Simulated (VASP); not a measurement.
# LiCd (Fd-3m) in VASP: notebook, part 2 of 2

VASP 6.6.1.

## (3) Single point, PBEsol

This run uses another cell than the first one, of 18.50 Å³/atom.

Input file INCAR:

```
PREC = Accurate
ENCUT = 520
EDIFF = 1E-6
ISMEAR = -1
SIGMA = 0.1
LREAL = F
LASPH = T
NELM = 60
ALGO = Normal
ISIF = 2
LWAVE = F
LCHARG = F
GGA = PS
NBANDS = 23
```

Input file KPOINTS:

```
Automatic mesh
0
Gamma
  6 6 6
```

Input file POSCAR:

```
LiCd
1.0
    0.0000000000      3.3324200000      3.3324200000
    3.3324200000      0.0000000000      3.3324200000
    3.3324200000      3.3324200000      0.0000000000
Li Cd
2 2
Direct
    0.2500000000      0.2500000000      0.2500000000
    0.0000000000      0.0000000000      0.0000000000
    0.7500000000      0.7500000000      0.7500000000
    0.5000000000      0.5000000000      0.5000000000
```

Potentials or basis: VASP PAW PBE potentials, release 64 (Li_sv, Cd).

Started as:

```
$ cat potpaw_PBE.64/Li_sv/POTCAR potpaw_PBE.64/Cd/POTCAR > POTCAR
$ mpirun -np 1 vasp_std > vasp.out
```

OUTCAR:

```text
PREC = Accurate
   ENCUT = 520
   EDIFF = 1E-6
   ISMEAR = -1
   LREAL = F
   LASPH = T
   NELM = 60
   ISIF = 2
   GGA = PS

 ion  position               nearest neighbor table
   1  0.250  0.250  0.250-   4 2.89   4 2.89   4 2.89   4 2.89
   2  0.000  0.000  0.000-   3 2.89   3 2.89   3 2.89   3 2.89
   3  0.750  0.750  0.750-   4 2.89   4 2.89   4 2.89   2 2.89   4 2.89   2 2.89   2 2.89   2 2.89

   4  0.500  0.500  0.500-   1 2.89   1 2.89   1 2.89   1 2.89   3 2.89   3 2.89   3 2.89   3 2.89
[... 606 lines left out ...]
  Direction    XX          YY          ZZ          XY          YZ          ZX
  --------------------------------------------------------------------------------------
  -------------------------------------------------------------------------------------
  Total       -0.4183620     -0.4183620     -0.4183620      0.0000000      0.0000000      0.0000000
  in kB       -9.0563581     -9.0563581     -9.0563581      0.0000000      0.0000000      0.0000000
  external PRESSURE =      -9.0563581 kB  Pullay stress =       0.0000000 kB

 VOLUME and BASIS-vectors are now :
 -----------------------------------------------------------------------------
  energy-cutoff  :      520.00
  volume of cell :       74.01
      direct lattice vectors                 reciprocal lattice vectors
     0.000000000  3.332420000  3.332420000    -0.150041111  0.150041111  0.150041111
     3.332420000  0.000000000  3.332420000     0.150041111 -0.150041111  0.150041111
     3.332420000  3.332420000  0.000000000     0.150041111  0.150041111 -0.150041111

 POSITION                                       TOTAL-FORCE (eV/Angst)
 -----------------------------------------------------------------------------------
      1.66621      1.66621      1.66621        -0.000000     -0.000000     -0.000000
      0.00000      0.00000      0.00000         0.000000      0.000000      0.000000
      4.99863      4.99863      4.99863         0.000000      0.000000      0.000000
      3.33242      3.33242      3.33242        -0.000000     -0.000000     -0.000000
 -----------------------------------------------------------------------------------
    total drift:                                0.000000      0.000000      0.000000

  FREE ENERGIE OF THE ION-ELECTRON SYSTEM (eV)
  ---------------------------------------------------
  free  energy   TOTEN  =        -7.4111855678 eV

  energy  without entropy=       -7.3580959558  energy(sigma->0) =       -7.38464076
```

OSZICAR:

```text
N       E                     dE             d eps       ncg     rms          rms(c)
DAV:   1     0.204947657988E+03    0.20495E+03   -0.13963E+04   736   0.131E+03
DAV:   2     0.215601100013E+01   -0.20279E+03   -0.19469E+03   792   0.343E+02
DAV:   3    -0.773693333312E+01   -0.98929E+01   -0.97664E+01  1292   0.656E+01
DAV:   4    -0.799434359715E+01   -0.25741E+00   -0.25697E+00   833   0.846E+00
DAV:   5    -0.800023742060E+01   -0.58938E-02   -0.58933E-02  1061   0.110E+00    0.396E+00
DAV:   6    -0.745135784515E+01    0.54888E+00   -0.14189E+00   904   0.115E+01    0.307E+00
DAV:   7    -0.742055024305E+01    0.30808E-01   -0.77565E-02   898   0.166E+00    0.174E+00
DAV:   8    -0.741120217214E+01    0.93481E-02   -0.10269E-02   959   0.931E-01    0.121E-01
DAV:   9    -0.741119264733E+01    0.95248E-05   -0.10113E-03  1075   0.198E-01    0.548E-02
DAV:  10    -0.741118634772E+01    0.62996E-05   -0.56780E-05   869   0.543E-02    0.126E-02
DAV:  11    -0.741118556783E+01    0.77990E-06   -0.33229E-06   794   0.994E-03
   1 F= -.74111856E+01 E0= -.73846408E+01  d E =-.530896E-01
```

Wall time 17 s (1 thread of Intel Xeon Platinum 8488C (Sapphire Rapids), shared host); peak memory 0.2 GiB.

What came out:

| Quantity | Value |
| --- | --- |
| Free energy | -7.4112 eV |
| Band gap on the k mesh | zero (bands 15 and 16 overlap by 4.65 eV) |

Caveat: the cutoff is under 1.25 times the usual one of these potentials, so pressure, stress and relaxed cells hold a basis-set (Pulay) error; the PAW data sets were made with another functional, which shifts forces and pressure a little.

## (4) Single point, PBEsol

This run uses another cell than the first one, of 18.87 Å³/atom.

Input file INCAR:

```
  ALGO = Normal
  EDIFF = 1E-6
  ENCUT = 520
  GGA = PS
  ISIF = 2
  ISMEAR = -1
  LASPH = T
  LCHARG = F
  LREAL = F
  LWAVE = F
  NBANDS = 23
  NELM = 100
  PREC = Accurate
  SIGMA = 0.1
```

Input file KPOINTS:

```
k-points
0
Gamma
  6 6 6
```

Input file POSCAR:

```
LiCd
1.0
    0.0000000000      3.3544896498      3.3544896498
    3.3544896498      0.0000000000      3.3544896498
    3.3544896498      3.3544896498      0.0000000000
Li Cd
2 2
Direct
    0.2500000000      0.2500000000      0.2500000000
    0.0000000000      0.0000000000      0.0000000000
    0.7500000000      0.7500000000      0.7500000000
    0.5000000000      0.5000000000      0.5000000000
```

Potentials or basis: VASP PAW PBE potentials, release 64 (Li_sv, Cd).

Started as:

```
$ cat potpaw_PBE.64/Li_sv/POTCAR potpaw_PBE.64/Cd/POTCAR > POTCAR
$ mpirun -np 1 vasp_std > vasp.out
```

OUTCAR:

```text
EDIFF = 1E-6
   ENCUT = 520
   GGA = PS
   ISIF = 2
   ISMEAR = -1
   LASPH = T
   LREAL = F
   NELM = 100
   PREC = Accurate

 ion  position               nearest neighbor table
   1  0.250  0.250  0.250-   4 2.91   4 2.91   4 2.91   4 2.91
   2  0.000  0.000  0.000-   3 2.91   3 2.91   3 2.91   3 2.91
   3  0.750  0.750  0.750-   4 2.91   4 2.91   4 2.91   2 2.91   4 2.91   2 2.91   2 2.91   2 2.91

   4  0.500  0.500  0.500-   1 2.91   1 2.91   1 2.91   1 2.91   3 2.91   3 2.91   3 2.91   3 2.91
[... 606 lines left out ...]
  Direction    XX          YY          ZZ          XY          YZ          ZX
  --------------------------------------------------------------------------------------
  -------------------------------------------------------------------------------------
  Total       -0.7563819     -0.7563819     -0.7563819      0.0000000      0.0000000      0.0000000
  in kB      -16.0524873    -16.0524873    -16.0524873      0.0000000      0.0000000      0.0000000
  external PRESSURE =     -16.0524873 kB  Pullay stress =       0.0000000 kB

 VOLUME and BASIS-vectors are now :
 -----------------------------------------------------------------------------
  energy-cutoff  :      520.00
  volume of cell :       75.49
      direct lattice vectors                 reciprocal lattice vectors
     0.000000000  3.354489650  3.354489650    -0.149053970  0.149053970  0.149053970
     3.354489650  0.000000000  3.354489650     0.149053970 -0.149053970  0.149053970
     3.354489650  3.354489650  0.000000000     0.149053970  0.149053970 -0.149053970

 POSITION                                       TOTAL-FORCE (eV/Angst)
 -----------------------------------------------------------------------------------
      1.67724      1.67724      1.67724        -0.000000     -0.000000     -0.000000
      0.00000      0.00000      0.00000         0.000000      0.000000      0.000000
      5.03173      5.03173      5.03173        -0.000000     -0.000000     -0.000000
      3.35449      3.35449      3.35449         0.000000      0.000000      0.000000
 -----------------------------------------------------------------------------------
    total drift:                                0.000000      0.000000      0.000000

  FREE ENERGIE OF THE ION-ELECTRON SYSTEM (eV)
  ---------------------------------------------------
  free  energy   TOTEN  =        -7.4004183738 eV

  energy  without entropy=       -7.3471578689  energy(sigma->0) =       -7.37378812
```

OSZICAR:

```text
N       E                     dE             d eps       ncg     rms          rms(c)
DAV:   1     0.200904342038E+03    0.20090E+03   -0.14100E+04   736   0.132E+03
DAV:   2     0.223757261154E+01   -0.19867E+03   -0.19044E+03   785   0.336E+02
DAV:   3    -0.768716815598E+01   -0.99247E+01   -0.97923E+01  1316   0.657E+01
DAV:   4    -0.796215434157E+01   -0.27499E+00   -0.27475E+00   864   0.830E+00
DAV:   5    -0.796638337535E+01   -0.42290E-02   -0.42290E-02  1079   0.939E-01    0.382E+00
DAV:   6    -0.743891381287E+01    0.52747E+00   -0.13680E+00   897   0.112E+01    0.298E+00
DAV:   7    -0.740930239527E+01    0.29611E-01   -0.74403E-02   891   0.162E+00    0.169E+00
DAV:   8    -0.740042472477E+01    0.88777E-02   -0.99848E-03   960   0.917E-01    0.121E-01
DAV:   9    -0.740042707785E+01   -0.23531E-05   -0.10105E-03  1046   0.198E-01    0.563E-02
DAV:  10    -0.740041894758E+01    0.81303E-05   -0.58281E-05   878   0.535E-02    0.117E-02
DAV:  11    -0.740041837384E+01    0.57374E-06   -0.31897E-06   793   0.966E-03
   1 F= -.74004184E+01 E0= -.73737881E+01  d E =-.532605E-01
```

Wall time 16 s (1 thread of Intel Xeon Platinum 8488C (Sapphire Rapids), shared host); peak memory 0.2 GiB.

What came out:

* Free energy: -7.4004 eV
* Band gap on the k mesh: zero (bands 15 and 16 overlap by 4.58 eV)

Caveat: the cutoff is under 1.25 times the usual one of these potentials, so pressure, stress and relaxed cells hold a basis-set (Pulay) error; the PAW data sets were made with another functional, which shifts forces and pressure a little.

## (5) Overview

| cell | gap on the mesh (eV) |
| --- | --- |
| a = 4.681 Å, angles 60.0°, 4 atoms | none |
| a = 4.713 Å, angles 60.0°, 4 atoms | none |
| a = 4.744 Å, angles 60.0°, 4 atoms | none |

Alike in all rows: task single point; level PBEsol; potentials or basis VASP PAW PBE potentials, release 64 (Li_sv, Cd); no spin polarisation; k mesh 6 × 6 × 6; cutoff (eV) 520; smearing fermi-dirac 0.1 eV.

Caveats: the cutoff is under 1.25 times the usual one of these potentials, so pressure, stress and relaxed cells hold a basis-set (Pulay) error; the PAW data sets were made with another functional, which shifts forces and pressure a little.

Total energies depend on the potentials used, so only differences within one code and one set of settings carry meaning.
